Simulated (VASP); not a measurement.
# YSi2Ir2 (I4/mmm) in VASP: relaxation of cell and atoms with PBEsol

Aim: the relaxation of cell and atoms of YSi2Ir2 with PBEsol.

Everything below comes from runs of VASP 6.6.1. Logs are shortened: lines on timing, memory, paths and dates and some standing lists are left out, and cuts for length are marked.

## Step 1: The cell of the first run

Symmetry: I4/mmm, No. 139, tetragonal system. The conventional cell has a = 4.038 Å, b = 4.038 Å, c = 9.905 Å, α = 90.00°, β = 90.00°, γ = 90.00°. Within 4.1 Å of Y (site symmetry 4/mmm) lie 10 Si at 3.10 to 3.75 Å and 8 Ir at 3.19 Å and 4 Y at 4.04 Å. Si (site symmetry 4mm) has 4 Ir at 2.39 Å and 1 Si at 2.41 Å and 4 Y at 3.10 Å within 3.2 Å. Ir (site symmetry -4m2) has 4 Si at 2.39 Å and 4 Ir at 2.86 Å and 4 Y at 3.19 Å within 3.2 Å.

## Step 2: Relaxation of cell and atoms, PBEsol

Input file INCAR:

```
PREC     = Accurate       # precision mode
ENCUT    = 500            # plane-wave cutoff, eV
EDIFF    = 1E-7           # SCF threshold, eV
ISMEAR   = 0              # smearing method
SIGMA    = 0.1            # smearing width, eV
LREAL    = False          # projectors in reciprocal space
LASPH    = True           # aspherical terms in the spheres
NELM     = 120            # most SCF steps
ALGO     = Normal         # electronic algorithm
ISIF     = 3              # what is computed and relaxed
LWAVE    = False          # write WAVECAR
LCHARG   = False          # write CHGCAR
GGA      = PS             # functional
IBRION   = 2              # ionic algorithm
NSW      = 100            # ionic steps
EDIFFG   = -0.01          # ionic threshold
GGA_COMPAT= False        
NELMIN   = 4
```

Input file KPOINTS:

```
Automatic mesh
0
Gamma
  14 14 14
```

Input file POSCAR:

```
YSi2Ir2
1.0
   -2.0188114213      2.0188114213      4.9524731802
    2.0188114213     -2.0188114213      4.9524731802
    2.0188114213      2.0188114213     -4.9524731802
Y Si Ir
1 2 2
Direct
    0.0000000000      0.0000000000      0.0000000000
    0.3785710436      0.3785710436      0.0000000000
    0.6214289564      0.6214289564      0.0000000000
    0.7500000000      0.2500000000      0.5000000000
    0.2500000000      0.7500000000      0.5000000000
```

Potentials or basis: VASP PAW PBE potentials, release 64 (Y_sv, Si, Ir).

Command:

```sh
$ cat potpaw_PBE.64/Y_sv/POTCAR potpaw_PBE.64/Si/POTCAR potpaw_PBE.64/Ir/POTCAR > POTCAR
$ mpirun -np 1 vasp_std > vasp.out
```

OUTCAR:

```text
PREC = Accurate
   ENCUT = 500
   EDIFF = 1E-7
   ISMEAR = 0
   LREAL = False
   LASPH = True
   NELM = 120
   ISIF = 3
   GGA = PS
   IBRION = 2
   NSW = 100
   EDIFFG = -0.01
   NELMIN = 4

 ion  position               nearest neighbor table
   1  0.000  0.000  0.000-   3 3.10   3 3.10   3 3.10   2 3.10   3 3.10   2 3.10   2 3.10   2 3.10
                             5 3.19   4 3.19   5 3.19   4 3.19   4 3.19   4 3.19   5 3.19   5 3.19
   2  0.379  0.379  0.000-   4 2.39   5 2.39   5 2.39   4 2.39   3 2.41   1 3.10   1 3.10   1 3.10
                             1 3.10   1 3.75
   3  0.621  0.621  0.000-   5 2.39   4 2.39   4 2.39   5 2.39   2 2.41   1 3.10   1 3.10   1 3.10
                             1 3.10   1 3.75
   4  0.750  0.250  0.500-   2 2.39   3 2.39   2 2.39   3 2.39   5 2.86   5 2.86   5 2.86   5 2.86
                             1 3.19   1 3.19   1 3.19   1 3.19
   5  0.250  0.750  0.500-   2 2.39   3 2.39   2 2.39   3 2.39   4 2.86   4 2.86   4 2.86   4 2.86
                             1 3.19   1 3.19   1 3.19   1 3.19

  LATTYP: Found a body centered tetragonal cell.
 ALAT       =     4.0376228426
 C/A-ratio  =     2.4531628502

  Lattice vectors:

 A1 = (  -2.0188114213,   2.0188114213,   4.9524731802)
 A2 = (   2.0188114213,  -2.0188114213,   4.9524731802)
 A3 = (   2.0188114213,   2.0188114213,  -4.9524731802)

Analysis of symmetry for initial positions (statically):
=====================================================================
 Subroutine PRICEL returns:
 Original cell was already a primitive cell.

 Routine SETGRP: Setting up the symmetry group for a
 body centered tetragonal supercell.

 Subroutine GETGRP returns: Found 16 space group operations
 (whereof 16 operations were pure point group operations)
 out of a pool of 16 trial point group operations.

The static configuration has the point symmetry D_4h.

Analysis of symmetry for dynamics (positions and initial velocities):
=====================================================================
 Subroutine PRICEL returns:
 Original cell was already a primitive cell.

 Routine SETGRP: Setting up the symmetry group for a
 body centered tetragonal supercell.

 Subroutine GETGRP returns: Found 16 space group operations
 (whereof 16 operations were pure point group operations)
 out of a pool of 16 trial point group operations.

The dynamic configuration has the point symmetry D_4h.

 Subroutine INISYM returns: Found 16 space group operations
 (whereof 16 operations are pure point group operations),
 and found     1 'primitive' translations

----------------------------------------------------------------------------------------

                                     Primitive cell

  volume of cell :      80.7372

  direct lattice vectors                    reciprocal lattice vectors
    -2.018811421  2.018811421  4.952473180     0.000000000  0.247670483  0.100959658
     2.018811421 -2.018811421  4.952473180     0.247670483  0.000000000  0.100959658
     2.018811421  2.018811421 -4.952473180     0.247670483  0.247670483  0.000000000

  length of vectors
     5.716484034  5.716484034  5.716484034     0.267457512  0.267457512  0.350258956

  position of ions in fractional coordinates (direct lattice)
     0.000000000  0.000000000  0.000000000
     0.378571044  0.378571044  0.000000000
     0.621428956  0.621428956  0.000000000
     0.750000000  0.250000000  0.500000000
     0.250000000  0.750000000  0.500000000

  ion indices of the primitive-cell ions
   primitive index   ion index
                 1           1
                 2           2
                 3           3
                 4           4
                 5           5

----------------------------------------------------------------------------------------

 KPOINTS: Automatic mesh

Automatic generation of k-mesh.
 Grid dimensions read from file:
 generate k-points for:   14   14   14

 Generating k-lattice:

  Cartesian coordinates                     Fractional coordinates (reciprocal lattice)
     0.000000000  0.017690749  0.007211404     0.071428571 -0.000000000  0.000000000
     0.017690749  0.000000000  0.007211404    -0.000000000  0.071428571  0.000000000
     0.017690749  0.017690749  0.000000000     0.000000000  0.000000000  0.071428571

  Length of vectors
     0.019104108  0.019104108  0.025018497

  Shift w.r.t. Gamma in fractional coordinates (k-lattice)
     0.000000000  0.000000000  0.000000000

 Subroutine IBZKPT returns following result:
 ===========================================

 Found    244 irreducible k-points:

 Following reciprocal coordinates:
            Coordinates               Weight
  0.000000  0.000000  0.000000      1.000000
  0.071429 -0.000000  0.000000      8.000000
  0.142857 -0.000000  0.000000      8.000000
  0.214286 -0.000000  0.000000      8.000000
  0.285714 -0.000000  0.000000      8.000000
  0.357143 -0.000000  0.000000      8.000000
[... 16 lines left out ...]
  0.214286  0.142857  0.000000     16.000000
  0.285714  0.142857  0.000000     16.000000
 [... further k-points ...]
   k-points           NKPTS =    244   k-points in BZ     NKDIM =    244   number of bands    NBANDS=     22
   number of dos      NEDOS =    301   number of ions     NIONS =      5
   total plane-waves  NPLWV =  74088
   dimension x,y,z NGX =    42 NGY =   42 NGZ =   42
   dimension x,y,z NGXF=    84 NGYF=   84 NGZF=   84
   ions per type =               1   2   2
   NGX,Y,Z   is equivalent  to a cutoff of  12.21, 12.21, 12.21 a.u.
   NGXF,Y,Z  is equivalent  to a cutoff of  24.43, 24.43, 24.43 a.u.
 SYSTEM =  unknown system
   PREC   = accura    normal or accurate (medium, high low for compatibility)
   ISTART =      0    job   : 0-new  1-cont  2-samecut
   ICHARG =      2    charge: 1-file 2-atom 10-const
   ISPIN  =      1    spin polarized calculation?
   LNONCOLLINEAR =      F non collinear calculations
   LSORBIT =      F    spin-orbit coupling
   LASPH  =      T    aspherical Exc in radial PAW
   ENCUT  =  500.0 eV  36.75 Ry    6.06 a.u.  10.42 10.42 10.42*2*pi/ulx,y,z
   NELM   =    120;   NELMIN=  4; NELMDL= -5     # of ELM steps
   EDIFF  = 0.1E-06   stopping-criterion for ELM
   LREAL  =      F    real-space projection
   EDIFFG = -.1E-01   stopping-criterion for IOM
   NSW    =    100    number of steps for IOM
   IBRION =      2    ionic relax: 0-MD 1-quasi-New 2-CG
   NFREE  =      1    steps in history (QN), initial steepest desc. (CG)
   ISIF   =      3    stress and relaxation
   ISYM   =      2    0-nonsym 1-usesym 2-fastsym
   POTIM  = 0.5000    time-step for ionic-motion
   TEBEG  =    0.0;   TEEND  =   0.0 temperature during run
   PSTRESS=    0.0 pullay stress
   NELECT =      37.0000    total number of electrons
   NUPDOWN=      -1.0000    fix difference up-down
   EMIN   =  10.00;   EMAX   =-10.00  energy-range for DOS
   EFERMI =   0.00;   METHOD = LEGACY
   ISMEAR =     0;   SIGMA  =   0.10  broadening in eV -4-tet -1-fermi 0-gaus
   EFERMI_NEDOS =   21; number of points for ismear=-14 and -15
   IALGO  =     38    algorithm
   IMIX   =      4    mixing-type and parameters
     AMIX     =   0.40;   BMIX     =  1.00
     AMIX_MAG =   1.60;   BMIX_MAG =  1.00
  volume/ion in A,a.u.               =      16.15       108.97
  Fermi-wavevector in a.u.,A,eV,Ry     =   1.262169  2.385154 21.675043  1.593071
  Thomas-Fermi vector in A             =   2.395591
   LORBIT       =      0    0 simple, 1 ext, 2 COOP (PROOUT), +10 PAW based schemes
   GGA     = PS    functional components
   LHFCALC =     F    Hartree Fock is set to
   AEXX    =    0.0000 exact exchange contribution
   IVDW    =     0    specifies the selected vdW correction
   LEPSILON=     F    determine dielectric tensor
   LRPA    =     F    only Hartree local field effects (RPA)
 conjugate gradient relaxation of ions
 non-spin polarized calculation
 Gauss-broadening in eV      SIGMA  =   0.10
  energy-cutoff  :      500.00
  volume of cell :       80.74
 maximum number of plane-waves:      2098
 NGX is ok and might be reduce to    42
   NGX = 21   NGY = 21   NGZ = 21

--------------------------------------- Ionic step        1  -------------------------------------------

 number of electron      36.9999998 magnetization

 Free energy of the ion-electron system (eV)
  ---------------------------------------------------
  ext. energy  EPLUGINS =         0.00000000
  ---------------------------------------------------
  free energy    TOTEN  =       -43.62886501 eV

  energy without entropy =      -43.61813356  energy(sigma->0) =      -43.62349929

------------------------ aborting loop because EDIFF is reached ----------------------------------------

  FORCE on cell =-STRESS in cart. coord.  units (eV):
  Direction    XX          YY          ZZ          XY          YZ          ZX
  --------------------------------------------------------------------------------------
  -------------------------------------------------------------------------------------
  Total        0.3332905      0.3332905      0.1409283      0.0000000      0.0000000      0.0000000
  in kB        6.6139335      6.6139335      2.7966313      0.0000000      0.0000000      0.0000000
  external PRESSURE =       5.3414994 kB  Pullay stress =       0.0000000 kB
[... 102 lines left out ...]
  energy  without entropy=      -43.6186844436  energy(sigma->0) =      -43.62406554

--------------------------------------- Ionic step        4  -------------------------------------------

 number of electron      36.9999998 magnetization

 Free energy of the ion-electron system (eV)
  ---------------------------------------------------
  ext. energy  EPLUGINS =         0.00000000
  ---------------------------------------------------
  free energy    TOTEN  =       -43.62953517 eV

  energy without entropy =      -43.61876208  energy(sigma->0) =      -43.62414863

 E-fermi :   8.3734     XC(G=0): -12.0699

 val. band max:        8.3680951601   @ k =  -0.2857  -0.4286   0.2857
 cond. band min:       8.3756889277   @ k =  -0.4286   0.4286   0.2857
 fundamental gap:      0.0075937676
 Fermi energy:         8.3733885827

 k-point     1 :       0.0000    0.0000    0.0000
  band No.  band energies     occupation
      1     -33.9922      2.00000
      2     -14.0529      2.00000
      3     -14.0347      2.00000
      4     -14.0347      2.00000
      5      -3.5501      2.00000
      6      -0.2725      2.00000
[... 574 lines left out ...]
      6      -0.4488      2.00000
[... 14 lines left out ...]
     21      10.0107      0.00000
     22      11.1646      0.00000

 [... further k-points ...]
[... 5 lines left out ...]
  --------------------------------------------------------------------------------------
  -------------------------------------------------------------------------------------
  Total        0.0027504      0.0027504      0.0094817      0.0000000      0.0000000      0.0000000
  in kB        0.0544825      0.0544825      0.1878210      0.0000000      0.0000000      0.0000000
  external PRESSURE =       0.0989287 kB  Pullay stress =       0.0000000 kB
[... 20 lines left out ...]
  FREE ENERGIE OF THE ION-ELECTRON SYSTEM (eV)
  ---------------------------------------------------
  free  energy   TOTEN  =       -43.6295351708 eV

  energy  without entropy=      -43.6187620797  energy(sigma->0) =      -43.62414863

 reached required accuracy - stopping structural energy minimisation
```

Wall time 17 min (1 thread of Oxide Virtual Turin-like, shared host); peak memory 0.62 GiB.

What came out:

```yaml
Free_energy: -43.6295 eV
Relaxed_volume: 16.18 Å³/atom
Relaxed_cell: a = 5.717 Å, b = 5.717 Å, c = 5.717 Å, α = 138.59°, β = 138.59°, γ = 60.00°
Space_group_after_relaxing_to_0.1_Å: I4/mmm (No. 139)
Energy_gained_by_relaxing: 0.1 meV/atom
Ionic_steps: 4
Pressure_after_relaxing: 0.0 GPa
Band_gap_on_the_k_mesh: zero (an odd number of electrons rules out a gap without spin polarisation)
```

The path:
| step | energy change (eV) | largest force (eV/Å) | pressure (GPa) | volume (Å³) |
| --- | --- | --- | --- | --- |
| 1 | 0.0000 | 0.1044 | 0.53 | 80.74 |
| 2 | 0.0015 | 0.1032 | -1.27 | 81.37 |
| 3 | -0.0006 | 0.0316 | -0.10 | 80.95 |
| 4 | -0.0007 | 0.0009 | 0.01 | 80.88 |

Final structure:
```
Y Si Ir
1.0
    -2.02098    2.02098    4.95073
     2.02098   -2.02098    4.95073
     2.02098    2.02098   -4.95073
Y Si Ir
1 2 2
Direct
  0.00000 0.00000 0.00000
  0.37891 0.37891 0.00000
  0.62109 0.62109 0.00000
  0.75000 0.25000 0.50000
  0.25000 0.75000 0.50000
```

Levels at points of the mesh, in eV from the Fermi level:
```csv
k point,band 17,band 18,band 19,band 20,band 21,band 22
"(0.00, 0.00, 0.00)",-1.14,-1.08,-0.67,0.72,2.32,2.32
"(0.50, 0.00, 0.00)",-2.40,-1.50,-0.11,1.93,2.14,3.03
"(0.50, 0.50, 0.00)",-1.79,-1.72,-1.60,1.04,1.27,3.57
"(0.50, 0.50, 0.50)",-0.52,-0.35,0.72,1.80,2.19,3.58
```

Caveat: the PAW data sets were made with another functional, which shifts forces and pressure a little; spin-orbit coupling is left out, which moves the levels of the heavy elements.
